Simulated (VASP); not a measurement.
Input of a VASP 6.6.1 run:

INCAR

```
  ALGO = Fast
  EDIFF = 1E-6
  ENCUT = 520
  GGA = PE
  ISIF = 2
  ISMEAR = 0
  IVDW = 12
  LASPH = T
  LCHARG = F
  LREAL = F
  LWAVE = F
  NBANDS = 22
  NELM = 100
  PREC = Accurate
  SIGMA = 0.05
```

File KPOINTS:

```
k-points
0
Gamma
  9 9 9
```

Contents of POSCAR:

```
GeCN2
1.0
    1.7937903697      1.0356453528      4.9219572124
   -1.7937903697      1.0356453528      4.9219572124
    0.0000000000     -2.0712907057      4.9219572124
Ge C N
1 1 2
Direct
    0.0000000000      0.0000000000      0.0000000000
    0.5000000000      0.5000000000      0.5000000000
    0.3703648025      0.3703648025      0.4669229531
    0.5839044000      0.5839044000      0.5839044000
```

Potentials or basis: VASP PAW PBE potentials, release 64 (Ge_d, C, N).

The run is started by

```sh
$ cat potpaw_PBE.64/Ge_d/POTCAR potpaw_PBE.64/C/POTCAR potpaw_PBE.64/N/POTCAR > POTCAR
$ mpirun -np 1 vasp_std > vasp.out
```

Q: Estimate the pressure.

A: -9.5 GPa.

Q: What does it give for the band gap on the k mesh?

A: 0.74 eV, indirect (least direct gap 1.68 eV).

Stress tensor (GPa, compression positive):
```
  0.20   0.00   0.00
  0.00   1.45  -1.88
  0.00  -1.88 -30.07
```

Caveat: the standard files for N, O and F lose accuracy on very short bonds; an odd mesh through Γ misses points on the zone boundary, where band edges often lie; forces of over 1 eV/Å show positions far from the minimum, so gaps and moduli don't describe the material at rest.

Run time: the PBE+D3(BJ) single point behind this (4 atoms in its input) needed 5.8 min of wall time on one MPI rank of AMD EPYC 9R14 (Zen 4). The host was shared, so the time is rough.
